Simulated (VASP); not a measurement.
# Na₂S: forms and broadenings of the independent-particle spectrum

Na₂S, Fm-3m (no. 225), 3 atoms in the cell. PBE, independent-particle dielectric function; PAW potentials S, Na_pv (PBE set).

## Input

INCAR.step1:
```
SYSTEM = Na2S
EDIFF = 1E-8
ENCUT = 300
ISMEAR = 0
KPAR = 4
LASPH = .True.
LCHARG = .False.
LEPSILON = .True.
LWAVE = .False.
PREC = Accurate
SIGMA = 0.02
```

INCAR.step2, as INCAR.step1 but for:
```
- LEPSILON = .True.
- LWAVE = .False.
+ LWAVE = .True.
+ NBANDS = 50
```

INCAR.step3:
```
SYSTEM = Na2S
ALGO = None
CSHIFT = 0.1
EDIFF = 1E-7
ENCUT = 300
ISMEAR = 0
ISTART = 1
KPAR = 4
LASPH = .True.
LCHARG = .False.
LOPTICS = .True.
LWAVE = .False.
NBANDS = 50
NEDOS = 2000
NELM = 1
PREC = Accurate
SIGMA = 0.02
```

INCAR.step4, as INCAR.step3 but for:
```
+ LNABLA = .True.
```

INCAR.step5, as INCAR.step4 but for:
```
- LNABLA = .True.
+ IPEAD = 1
+ LPEAD = .True.
```

INCAR.step6, as INCAR.step5 but for:
```
- IPEAD = 1
+ IPEAD = 3
```

INCAR.step7 changes the same tag again: IPEAD = 4.

INCAR.step8, as INCAR.step7 but for:
```
- CSHIFT = 0.1
- IPEAD = 4
- LPEAD = .True.
+ CSHIFT = 0.3
```

INCAR.step9, as INCAR.step8 but for:
```
- CSHIFT = 0.3
+ CSHIFT = 0.03
```

INCAR.step10 changes the same tag again: CSHIFT = 0.01.

INCAR.step11, as INCAR.step10 but for:
```
- CSHIFT = 0.01
- ISMEAR = 0
+ CSHIFT = 0.1
+ ISMEAR = -5
```

INCAR.step12, as INCAR.step11 but for:
```
- ISMEAR = -5
- SIGMA = 0.02
+ ISMEAR = 0
+ SIGMA = 0.2
```

INCAR.step13, as INCAR.step12 but for:
```
- SIGMA = 0.2
+ OMEGAMAX = 12
+ SIGMA = 0.02
```

INCAR.step14, as INCAR.step13 but for:
```
- OMEGAMAX = 12
+ OMEGAMAX = 60
```

KPOINTS:
```
k-points
0
Gamma
  10 10 10
```

POSCAR:
```
Na2S
1.0
    0.0000000000      3.2735000000      3.2735000000
    3.2735000000      0.0000000000      3.2735000000
    3.2735000000      3.2735000000      0.0000000000
S Na
1 2
Direct
    0.0000000000      0.0000000000      0.0000000000
    0.7500000000      0.7500000000      0.7500000000
    0.2500000000      0.2500000000      0.2500000000
```

Commands (each step's output is kept before the next begins):
```
cat potpaw_PBE.64/S/POTCAR potpaw_PBE.64/Na_pv/POTCAR > POTCAR
cp INCAR.step1 INCAR
mpirun -np 4 vasp_std > vasp.out
rm WAVECAR CHG
cp INCAR.step2 INCAR
mpirun -np 4 vasp_std > vasp.out
cp INCAR.step3 INCAR
mpirun -np 4 vasp_std > vasp.out
cp INCAR.step4 INCAR
mpirun -np 4 vasp_std > vasp.out
cp INCAR.step5 INCAR
mpirun -np 4 vasp_std > vasp.out
cp INCAR.step6 INCAR
mpirun -np 4 vasp_std > vasp.out
cp INCAR.step7 INCAR
mpirun -np 4 vasp_std > vasp.out
cp INCAR.step8 INCAR
mpirun -np 4 vasp_std > vasp.out
cp INCAR.step9 INCAR
mpirun -np 4 vasp_std > vasp.out
cp INCAR.step10 INCAR
mpirun -np 4 vasp_std > vasp.out
cp INCAR.step11 INCAR
mpirun -np 4 vasp_std > vasp.out
cp INCAR.step12 INCAR
mpirun -np 4 vasp_std > vasp.out
cp INCAR.step13 INCAR
mpirun -np 4 vasp_std > vasp.out
cp INCAR.step14 INCAR
mpirun -np 4 vasp_std > vasp.out
```

## Result

- Direct gap on the mesh (eV): 2.47
- Gap on the mesh (eV): 2.47
- Bands: 50

One ground state, settings moved in the last step alone:

| Settings | ε at zero frequency | Mean energy of the absorption, weighted by Im ε (eV) | Time (s) |
|---|---|---|---|
| longitudinal form, CSHIFT 0.1 | 3.82 | 6.67 | 4 |
| transversal form (LNABLA) | 4.22 | 6.81 | 4 |
| finite differences (LPEAD), order 1 | 3.76 | 6.72 | 6 |
| finite differences (LPEAD), order 3 | 3.82 | 6.67 | 10 |
| finite differences (LPEAD), order 4 | 3.82 | 6.67 | 14 |
| CSHIFT 0.3 | 3.81 | 6.67 | 3 |
| CSHIFT 0.03 | 3.82 | 6.63 | 3 |
| CSHIFT 0.01 | 3.82 | 6.63 | 3 |
| tetrahedron method | 3.80 | 6.70 | 3 |
| SIGMA 0.2 | 3.82 | 6.67 | 5 |
| OMEGAMAX 12, which cuts the spectrum short | 3.64 | 6.65 | 4 |
| OMEGAMAX 60 | 3.82 | 6.67 | 3 |

The mean energy covers the spectrum up to 12 eV.

On the same mesh, density-functional perturbation theory with local fields gives ε = 3.48.

VASP 6.6.1 took 269 s on 4 cores (Intel Xeon Platinum 8259CL @ 2.50GHz (Skylake/Cascade Lake)), a shared host.
